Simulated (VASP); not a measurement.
# LiMg7 (P-6m2) in VASP: further runs

Runs on LiMg7. Level: PBEsol. Tasks: single point, relaxation of cell and atoms.

Program: VASP 6.6.1. These are calculated values, not measurements. Logs are shortened: lines on timing, memory, paths and dates and some standing lists are left out, and cuts for length are marked.

### Step 1. The cell of the first run

It takes space group P-6m2 (No. 187, hexagonal). The conventional cell has a = 6.347 Å, b = 6.347 Å, c = 5.049 Å, α = 90.00°, β = 90.00°, γ = 120.00°. Li (site symmetry -6m2) has 12 Mg at 3.11 to 3.17 Å within 4.1 Å. Within 4.1 Å of Mg (site symmetry mm2) lie 10 Mg at 3.12 to 3.18 Å and 2 Li at 3.17 Å. Mg (site symmetry mm2) has 2 Li at 3.11 Å and 10 Mg at 3.13 to 3.21 Å within 4.1 Å. Mg (site symmetry -6m2) has 12 Mg at 3.12 to 3.17 Å within 4.1 Å.

### Step 2. Single point, PBEsol

INCAR

```
ALGO = Normal
EDIFF = 1E-6
ENCUT = 520
GGA = PS
ISIF = 2
ISMEAR = -1
LASPH = True
LCHARG = False
LREAL = False
LWAVE = False
NBANDS = 18
NELM = 100
PREC = Accurate
SIGMA = 0.05
```

KPOINTS

```
k-points
0
Gamma
  7 7 8
```

POSCAR

```
LiMg7
1.0
    6.3473566075      0.0000000291      0.0000000000
   -3.1736783289      5.4969720545      0.0000000000
    0.0000000000      0.0000000000      5.0493083998
Li Mg
1 7
Direct
    0.6666666667      0.3333333333      0.5000000000
    0.1663004221      0.3326008441      0.5000000000
    0.6673991559      0.8336995779      0.5000000000
    0.1663004221      0.8336995779      0.5000000000
    0.8311842092      0.1688157908      0.0000000000
    0.3376315817      0.1688157908      0.0000000000
    0.8311842092      0.6623684183      0.0000000000
    0.3333333333      0.6666666667      0.0000000000
```

Potentials or basis: VASP PAW PBE potentials, release 64 (Li_sv, Mg).

Launch:

```
> cat potpaw_PBE.64/Li_sv/POTCAR potpaw_PBE.64/Mg/POTCAR > POTCAR
> mpirun -np 1 vasp_std > vasp.out
```

OUTCAR:

```text
EDIFF = 1E-6
   ENCUT = 520
   GGA = PS
   ISIF = 2
   ISMEAR = -1
   LASPH = True
   LREAL = False
   NELM = 100
   PREC = Accurate

 ion  position               nearest neighbor table
   1  0.667  0.333  0.500-   5 3.11   5 3.11   6 3.11   6 3.11   7 3.11   7 3.11
   2  0.166  0.333  0.500-   8 3.12   8 3.12   6 3.13   6 3.13   5 3.13   5 3.13   4 3.17   3 3.17
                             4 3.18   3 3.18
   3  0.667  0.834  0.500-   8 3.12   8 3.12   7 3.13   7 3.13   5 3.13   5 3.13   4 3.17   2 3.17
                             4 3.18   2 3.18
   4  0.166  0.834  0.500-   8 3.12   8 3.12   7 3.13   7 3.13   6 3.13   6 3.13   3 3.17   2 3.17
                             3 3.18   2 3.18
   5  0.831  0.169  0.000-   1 3.11   1 3.11   2 3.13   2 3.13   3 3.13   3 3.13   6 3.13   7 3.13
                             8 3.17   8 3.17   6 3.21   7 3.21
   6  0.338  0.169  0.000-   1 3.11   1 3.11   2 3.13   2 3.13   4 3.13   4 3.13   5 3.13   7 3.13
                             8 3.17   8 3.17   5 3.21   7 3.21
   7  0.831  0.662  0.000-   1 3.11   1 3.11   3 3.13   3 3.13   4 3.13   4 3.13   5 3.13   6 3.13
                             8 3.17   8 3.17   5 3.21   6 3.21
   8  0.333  0.667  0.000-   4 3.12   4 3.12   3 3.12   3 3.12   2 3.12   2 3.12   7 3.17   6 3.17
                             5 3.17   5 3.17   7 3.17   6 3.17

  LATTYP: Found a hexagonal cell.
 ALAT       =     6.3473566075
 C/A-ratio  =     0.7954978288

  Lattice vectors:

 A1 = (   6.3473566075,   0.0000000291,   0.0000000000)
 A2 = (  -3.1736783289,   5.4969720545,   0.0000000000)
 A3 = (   0.0000000000,   0.0000000000,   5.0493083998)

Analysis of symmetry for initial positions (statically):
=====================================================================
 Subroutine PRICEL returns:
 Original cell was already a primitive cell.

 Routine SETGRP: Setting up the symmetry group for a
 hexagonal supercell.

 Subroutine GETGRP returns: Found 12 space group operations
 (whereof 12 operations were pure point group operations)
 out of a pool of 24 trial point group operations.

The static configuration has the point symmetry D_3h.

Analysis of symmetry for dynamics (positions and initial velocities):
=====================================================================
 Subroutine PRICEL returns:
 Original cell was already a primitive cell.

 Routine SETGRP: Setting up the symmetry group for a
 hexagonal supercell.

 Subroutine GETGRP returns: Found 12 space group operations
 (whereof 12 operations were pure point group operations)
 out of a pool of 24 trial point group operations.

The dynamic configuration has the point symmetry D_3h.
[... 120 lines left out ...]
   TEBEG  =    0.0;   TEEND  =   0.0 temperature during run
   PSTRESS=    0.0 pullay stress
   NELECT =      17.0000    total number of electrons
   NUPDOWN=      -1.0000    fix difference up-down
   EMIN   =  10.00;   EMAX   =-10.00  energy-range for DOS
   EFERMI =   0.00;   METHOD = LEGACY
   ISMEAR =    -1;   SIGMA  =   0.05  broadening in eV -4-tet -1-fermi 0-gaus
   EFERMI_NEDOS =   21; number of points for ismear=-14 and -15
   IALGO  =     38    algorithm
   IMIX   =      4    mixing-type and parameters
     AMIX     =   0.40;   BMIX     =  1.00
     AMIX_MAG =   1.60;   BMIX_MAG =  1.00
  volume/ion in A,a.u.               =      22.02       148.61
  Fermi-wavevector in a.u.,A,eV,Ry     =   0.750888  1.418972  7.671406  0.563832
  Thomas-Fermi vector in A             =   1.847742
   LORBIT       =      0    0 simple, 1 ext, 2 COOP (PROOUT), +10 PAW based schemes
   GGA     = PS    functional components
   LHFCALC =     F    Hartree Fock is set to
   AEXX    =    0.0000 exact exchange contribution
   IVDW    =     0    specifies the selected vdW correction
   LEPSILON=     F    determine dielectric tensor
   LRPA    =     F    only Hartree local field effects (RPA)
 non-spin polarized calculation
  energy-cutoff  :      520.00
  volume of cell :      176.18
 maximum number of plane-waves:      4768
 NGX is ok and might be reduce to    48
   NGX = 23   NGY = 23   NGZ = 19

 number of electron      17.0000007 magnetization

 Free energy of the ion-electron system (eV)
  ---------------------------------------------------
  ext. energy  EPLUGINS =         0.00000000
  ---------------------------------------------------
  free energy    TOTEN  =       -14.19226738 eV

  energy without entropy =      -14.16682377  energy(sigma->0) =      -14.17954557

 E-fermi :   2.4318     XC(G=0):  -8.4559

 val. band max:        2.4047175765   @ k =   0.2857  -0.0000   0.0000
 cond. band min:       2.4390326287   @ k =   0.4286  -0.0000   0.2500
 fundamental gap:      0.0343150523
 Fermi energy:         2.4318149501

 k-point     1 :       0.0000    0.0000    0.0000
  band No.  band energies     occupation
      1     -43.2119      2.00000
      2      -4.2761      2.00000
      3       0.2776      2.00000
      4       0.3514      2.00000
      5       0.3514      2.00000
      6       0.5805      2.00000
[... 481 lines left out ...]
      5       0.0695      2.00000
      6       0.6201      2.00000
[... 10 lines left out ...]
     17       6.4563      0.00000
     18       6.6487      0.00000

 [... further k-points ...]

------------------------ aborting loop because EDIFF is reached ----------------------------------------

  FORCE on cell =-STRESS in cart. coord.  units (eV):
  Direction    XX          YY          ZZ          XY          YZ          ZX
  --------------------------------------------------------------------------------------
  -------------------------------------------------------------------------------------
  Total       -0.0529341     -0.0529341     -0.0027447     -0.0000000      0.0000000     -0.0000000
  in kB       -0.4813906     -0.4813906     -0.0249607     -0.0000000      0.0000000     -0.0000000
  external PRESSURE =      -0.3292473 kB  Pullay stress =       0.0000000 kB

 VOLUME and BASIS-vectors are now :
 -----------------------------------------------------------------------------
  energy-cutoff  :      520.00
  volume of cell :      176.18
      direct lattice vectors                 reciprocal lattice vectors
     6.347356608  0.000000029  0.000000000     0.157545898  0.090959168  0.000000000
    -3.173678329  5.496972054  0.000000000    -0.000000001  0.181918334  0.000000000
     0.000000000  0.000000000  5.049308400     0.000000000  0.000000000  0.198046925

 POSITION                                       TOTAL-FORCE (eV/Angst)
 -----------------------------------------------------------------------------------
      3.17368      1.83232      2.52465        -0.000000     -0.000000      0.000000
     -0.00000      1.82830      2.52465        -0.000000      0.000558      0.000000
      1.59033      4.58282      2.52465        -0.000483     -0.000279      0.000000
     -1.59033      4.58282      2.52465         0.000483     -0.000279      0.000000
      4.74006      0.92798      0.00000        -0.003552      0.002051     -0.000000
      1.60730      0.92798      0.00000         0.003552      0.002051     -0.000000
      3.17368      3.64102      0.00000         0.000000     -0.004102      0.000000
     -0.00000      3.66465      0.00000        -0.000000     -0.000000      0.000000
 -----------------------------------------------------------------------------------
    total drift:                               -0.000000      0.000000      0.000000

  FREE ENERGIE OF THE ION-ELECTRON SYSTEM (eV)
  ---------------------------------------------------
  free  energy   TOTEN  =       -14.1922673773 eV

  energy  without entropy=      -14.1668237693  energy(sigma->0) =      -14.17954557
```

stdout:

```text
POSCAR found type information on POSCAR LiMg
 POSCAR found :  2 types and       8 ions
 scaLAPACK will be used
 -----------------------------------------------------------------------------
|                                                                             |
|                                                                             |
|     You enforced a specific xc type in the INCAR file but a different       |
|     I HOPE YOU KNOW WHAT YOU ARE DOING!                                     |
|                                                                             |
 -----------------------------------------------------------------------------

 LDA part: xc-table for (Slater+PW92), standard interpolation
 POSCAR, INCAR and KPOINTS ok, starting setup
 FFT: planning ... GRIDC
 FFT: planning ... GRID_SOFT
 FFT: planning ... GRID
 WAVECAR not read
 entering main loop
```

Run time: 57 s. Hardware: 1 thread of AMD EPYC 9R45 (Zen 5), shared host; peak memory 0.32 GiB.

What came out:

```yaml
Free_energy: -14.1923 eV
Largest_force: 0.004 eV/Å
Band_gap_on_the_k_mesh: zero (an odd number of electrons rules out a gap without spin polarisation)
```

Forces on the atoms (eV/Å):
```
Li   0.000  0.000  0.000
Mg   0.000  0.001  0.000
Mg   0.000  0.000  0.000
Mg   0.000  0.000  0.000
Mg  -0.004  0.002  0.000
Mg   0.004  0.002  0.000
Mg   0.000 -0.004  0.000
Mg   0.000  0.000  0.000
```

Levels at points of the mesh, in eV from the Fermi level:
```csv
k point,band 7,band 8,band 9,band 10,band 11,band 12
"(0.00, 0.00, 0.00)",-1.85,-1.43,-1.37,-0.40,2.95,2.95
"(0.00, 0.00, 0.50)",-0.85,-0.65,-0.65,-0.34,-0.19,-0.19
```

Caveat: the cutoff is under 1.25 times the usual one of these potentials, so pressure, stress and relaxed cells hold a basis-set (Pulay) error; the PAW data sets were made with another functional, which shifts forces and pressure a little.

### Step 3. Relaxation of cell and atoms, PBEsol

INCAR

```
PREC = Accurate
ENCUT = 600
EDIFF = 1E-7
ISMEAR = -1
SIGMA = 0.05
LREAL = False
LASPH = True
NELM = 100
ALGO = Normal
ISIF = 3
LWAVE = False
LCHARG = False
GGA = PS
IBRION = 2
NSW = 80
EDIFFG = -0.01
```

KPOINTS

```
regular mesh
0
Gamma
  7 7 8
```

POSCAR

```
LiMg7
1.0
    6.3061811000      0.0000000000      0.0000000000
   -3.1530906000      5.4613130000      0.0000000000
    0.0000000000      0.0000000000      5.1087381000
Li Mg
1 7
Direct
    0.6666666700      0.3333333300      0.5000000000
    0.1665938000      0.3331875900      0.5000000000
    0.6668124100      0.8334062000      0.5000000000
    0.1665938000      0.8334062000      0.5000000000
    0.8321114500      0.1678885500      0.0000000000
    0.3357771100      0.1678885500      0.0000000000
    0.8321114500      0.6642228900      0.0000000000
    0.3333333300      0.6666666700      0.0000000000
```

Potentials or basis: VASP PAW PBE potentials, release 64 (Li_sv, Mg).

Launch:

```
> cat potpaw_PBE.64/Li_sv/POTCAR potpaw_PBE.64/Mg/POTCAR > POTCAR
> mpirun -np 1 vasp_std > vasp.out
```

Wall time 2.9 min (1 thread of AMD EPYC 9R45 (Zen 5), shared host); peak memory 0.36 GiB.

The run converged. Its results:

- Free energy: -14.1925 eV
- Relaxed volume: 21.97 Å³/atom
- Relaxed cell: a = 6.341 Å, b = 6.341 Å, c = 5.049 Å, α = 90.00°, β = 90.00°, γ = 120.00°
- Space group after relaxing (to 0.1 Å): P-6m2 (No. 187)
- Energy gained by relaxing: 0.8 meV/atom
- Ionic steps: 6
- Pressure after relaxing: 0.0 GPa
- Largest force after relaxing: 0.007 eV/Å

Forces on the atoms (eV/Å):
```
Li   0.000  0.000  0.000
Mg   0.000 -0.002  0.000
Mg   0.002  0.001  0.000
Mg  -0.002  0.001  0.000
Mg  -0.006  0.004  0.000
Mg   0.006  0.004  0.000
Mg   0.000 -0.007  0.000
Mg   0.000  0.000  0.000
```

The path:
| step | energy change (eV) | largest force (eV/Å) | pressure (GPa) | volume (Å³) |
| --- | --- | --- | --- | --- |
| 1 | 0.0000 | 0.0414 | 0.02 | 175.95 |
| 2 | -0.0036 | 0.0354 | 0.00 | 176.03 |
| 3 | -0.0063 | 0.0248 | -0.04 | 176.18 |
| 4 | -0.0063 | 0.0251 | -0.04 | 176.17 |
| 5 | -0.0065 | 0.0171 | 0.00 | 176.00 |
| 6 | -0.0065 | 0.0070 | 0.04 | 175.78 |

Final structure:
```
CELL_PARAMETERS angstrom
6.34064 0.00000 0.00000
-3.17032 5.49115 0.00000
0.00000 0.00000 5.04853
ATOMIC_POSITIONS crystal
Li 0.66667 0.33333 0.50000
Mg 0.16633 0.33267 0.50000
Mg 0.66733 0.83367 0.50000
Mg 0.16633 0.83367 0.50000
Mg 0.83123 0.16877 0.00000
Mg 0.33753 0.16877 0.00000
Mg 0.83123 0.66247 0.00000
Mg 0.33333 0.66667 0.00000
```

Levels at points of the mesh, in eV from the Fermi level:
```csv
k point,band 6,band 7,band 8,band 9,band 10,band 11,band 12,band 13
"(0.00, 0.00, 0.00)",-1.85,-1.85,-1.43,-1.38,-0.41,2.95,2.95,3.00
"(0.00, 0.00, 0.50)",-1.04,-0.85,-0.65,-0.65,-0.34,-0.19,-0.19,-0.17
```

Caveat: the cutoff is under 1.25 times the usual one of these potentials, so pressure, stress and relaxed cells hold a basis-set (Pulay) error; the highest band is partly filled, so the run has too few bands; the PAW data sets were made with another functional, which shifts forces and pressure a little.
